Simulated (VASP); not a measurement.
# InTe: how cutoff and mesh change the relaxed cell, part 2 of 2

Aim: test the relaxed volume of InTe against cutoff and mesh. The starting structure is a measured crystal structure from the Crystallography Open Database.

VASP 6.6.1.

Results so far: reference 29.34 Å³ an atom; a cutoff of 240 eV 29.09 Å³ an atom; a 4×4×4 mesh 29.04 Å³ an atom.

## (5) Relaxation with a cutoff of 600 eV (continued)

Level of this step: PBEsol; plane waves and PAW (Te, In_d) (VASP).

OUTCAR, selected parts (step 5):

```text
  Total        0.0082793      0.0082793      0.0082793     -0.0000000     -0.0000000      0.0000000
  in kB        0.2262348      0.2262348      0.2262348     -0.0000000     -0.0000000      0.0000000
  external PRESSURE =       0.2262348 kB  Pullay stress =       0.0000000 kB

 POSITION                                       TOTAL-FORCE (eV/Angst)
 -----------------------------------------------------------------------------------
      3.08346      3.08346      3.08346        -0.000000     -0.000000      0.000000
      6.16692      3.08346      3.08346         0.000000      0.000000     -0.000000
 -----------------------------------------------------------------------------------
    total drift:                                0.000000      0.000000      0.000000

  FREE ENERGIE OF THE ION-ELECTRON SYSTEM (eV)
  ---------------------------------------------------
  free  energy   TOTEN  =        -7.0701343335 eV

  energy  without entropy=       -7.0694399851  energy(sigma->0) =       -7.06990288

[... 2 parts as in an earlier step ...]

[... 2 further parts left out ...]
[key lines of the parts left out:]
E-fermi :   6.9588
```

With a cutoff of 600 eV the cell ends at 29.317 Å³ an atom, -0.08 % from the reference.

## (6) Relaxation with a 12×12×12 mesh

Against step 2 the input has a 12×12×12 mesh.

INCAR reads:

```
SYSTEM = InTe
PREC = Accurate
ENCUT = 450
EDIFF = 1E-06
NELM = 100
ISMEAR = 1
SIGMA = 0.1
LREAL = .FALSE.
ALGO = Normal
GGA = PS
NBANDS = 15
LORBIT = 11
LWAVE = .FALSE.
LCHARG = .FALSE.
KPAR = 2
IBRION = 2
NSW = 50
ISIF = 3
EDIFFG = -0.01
```

POSCAR reads:

```
InTe
1.0
    0.0000000000      3.0800000000      3.0800000000
    3.0800000000      0.0000000000      3.0800000000
    3.0800000000      3.0800000000      0.0000000000
Te In
1 1
Direct
    0.5000000000      0.5000000000      0.5000000000
    0.0000000000      0.0000000000      0.0000000000
```

KPOINTS reads:

```
Automatic mesh
0
Gamma
12 12 12
0 0 0
```

Potentials, in the order of the species: Te and In_d (PBE family, release 64).

On the command line:

```
mpirun -np 2 vasp_std
```

The log of the run:

```text
[... set-up lines as in an earlier step ...]
 entering main loop
       N       E                     dE             d eps       ncg     rms          rms(c)
DAV:   1     0.113381342095E+03    0.11338E+03   -0.78212E+03  2160   0.117E+03
DAV:   2     0.203494158742E+00   -0.11318E+03   -0.10993E+03  2363   0.289E+02
DAV:   3    -0.695684945285E+01   -0.71603E+01   -0.70948E+01  2783   0.754E+01
DAV:   4    -0.715334598703E+01   -0.19650E+00   -0.19641E+00  2836   0.135E+01
[...]
DAV:   9    -0.708894140563E+01   -0.43412E-04   -0.32496E-04  2945   0.207E-01    0.635E-02
DAV:  10    -0.708894599925E+01   -0.45936E-05   -0.15716E-05  3029   0.345E-02    0.415E-02
DAV:  11    -0.708894588630E+01    0.11295E-06   -0.42905E-06  2734   0.279E-02
   1 F= -.70889459E+01 E0= -.70887197E+01  d E =-.708895E+01
[...]
N       E                     dE             d eps       ncg     rms          rms(c)
DAV:   1    -0.708934811215E+01   -0.40211E-03   -0.10157E-02  2790   0.178E+00    0.125E-01
DAV:   2    -0.708899609956E+01    0.35201E-03   -0.72462E-04  2769   0.546E-01    0.461E-02
DAV:   3    -0.708893781730E+01    0.58282E-04   -0.17987E-04  2944   0.241E-01    0.158E-02
DAV:   4    -0.708893759587E+01    0.22143E-06   -0.62201E-06  2412   0.203E-02
   2 F= -.70889376E+01 E0= -.70887100E+01  d E =0.829043E-05
 trial-energy change:    0.000008  1 .order   -0.000003   -0.000034    0.000028
 step:   0.3143(harm=  0.5457)  dis= 0.00000  next Energy=    -7.088951 (dE=-0.499E-05)
 reached required accuracy - stopping structural energy minimisation
```

The job ended after 36 s (2 MPI ranks of AMD EPYC 7R43, shared host; peak memory 0.34 GiB; 70 s of CPU time).

From OUTCAR (step 6):

```text
  Total        0.0180319      0.0180319      0.0180319      0.0000000      0.0000000      0.0000000
  in kB        0.4951651      0.4951651      0.4951651      0.0000000      0.0000000      0.0000000
  external PRESSURE =       0.4951651 kB  Pullay stress =       0.0000000 kB

 POSITION                                       TOTAL-FORCE (eV/Angst)
 -----------------------------------------------------------------------------------
      3.07839      3.07839      3.07839         0.000000     -0.000000      0.000000
     -0.00000      3.07839      3.07839        -0.000000      0.000000     -0.000000
 -----------------------------------------------------------------------------------
    total drift:                                0.000000      0.000000      0.000000

  FREE ENERGIE OF THE ION-ELECTRON SYSTEM (eV)
  ---------------------------------------------------
  free  energy   TOTEN  =        -7.0889375959 eV

  energy  without entropy=       -7.0882548570  energy(sigma->0) =       -7.08871002

[... 1 part as in an earlier step ...]

[... 3 further parts left out ...]
[key lines of the parts left out:]
E-fermi :   6.8691
```

With a 12×12×12 mesh the cell ends at 29.172 Å³ an atom, -0.58 % from the reference.

## (7) The runs compared

```
               run  volume (Å³/atom)  change (%)  pressure left (GPa)  core minutes
         reference            29.341           -                -0.01         0.573
a cutoff of 240 eV             29.09       -0.86                 0.01         0.413
      a 4×4×4 mesh            29.038       -1.03                  0.0         0.333
a cutoff of 600 eV            29.317       -0.08                 0.02           1.1
   a 12×12×12 mesh            29.172       -0.58                 0.05           1.2
```

Core minutes are wall time times ranks, summed over the relaxations behind a row (those for a bulk modulus apart), on shared hosts.

## (8) Summary of results

* volume of the reference: 29.34 Å³/atom
* volume against the reference, a cutoff of 240 eV: -0.86 %
* volume against the reference, a 4×4×4 mesh: -1.03 %
* volume against the reference, a cutoff of 600 eV: -0.08 %
* volume against the reference, a 12×12×12 mesh: -0.58 %

What this shows: The volume moves most with a 4×4×4 mesh: -1.03 % against the reference (450 eV, 8×8×8 mesh). On finer settings it changes by -0.08 % with a cutoff of 600 eV and -0.58 % with a 12×12×12 mesh. The relaxations stop with up to 0.05 GPa left, which at a bulk modulus of 50 GPa, to name a scale, is 0.10 % of the volume. A change this large on a finer setting means that the reference isn't converged, that its relaxation stopped early along a soft direction, or that the runs ended in different electronic states. A cell that shrinks at the lower cutoff is the usual mark of Pulay stress, the error that a plane-wave basis makes when it is kept while the volume changes. Further runs on this material are not shown.

[Lines on the potential files, build, host, timing and source positions are cut from VASP's logs without a mark.]

[Logs are printed without paths, hosts, clocks, repeated set-up lines and the standing remarks that a program may print on its own settings, such as how far it seeks lower states.]

[Hosts, paths, dates, database ids (printed as entryN), source tags and the programs' standing remarks are cut or masked in the printed files.]
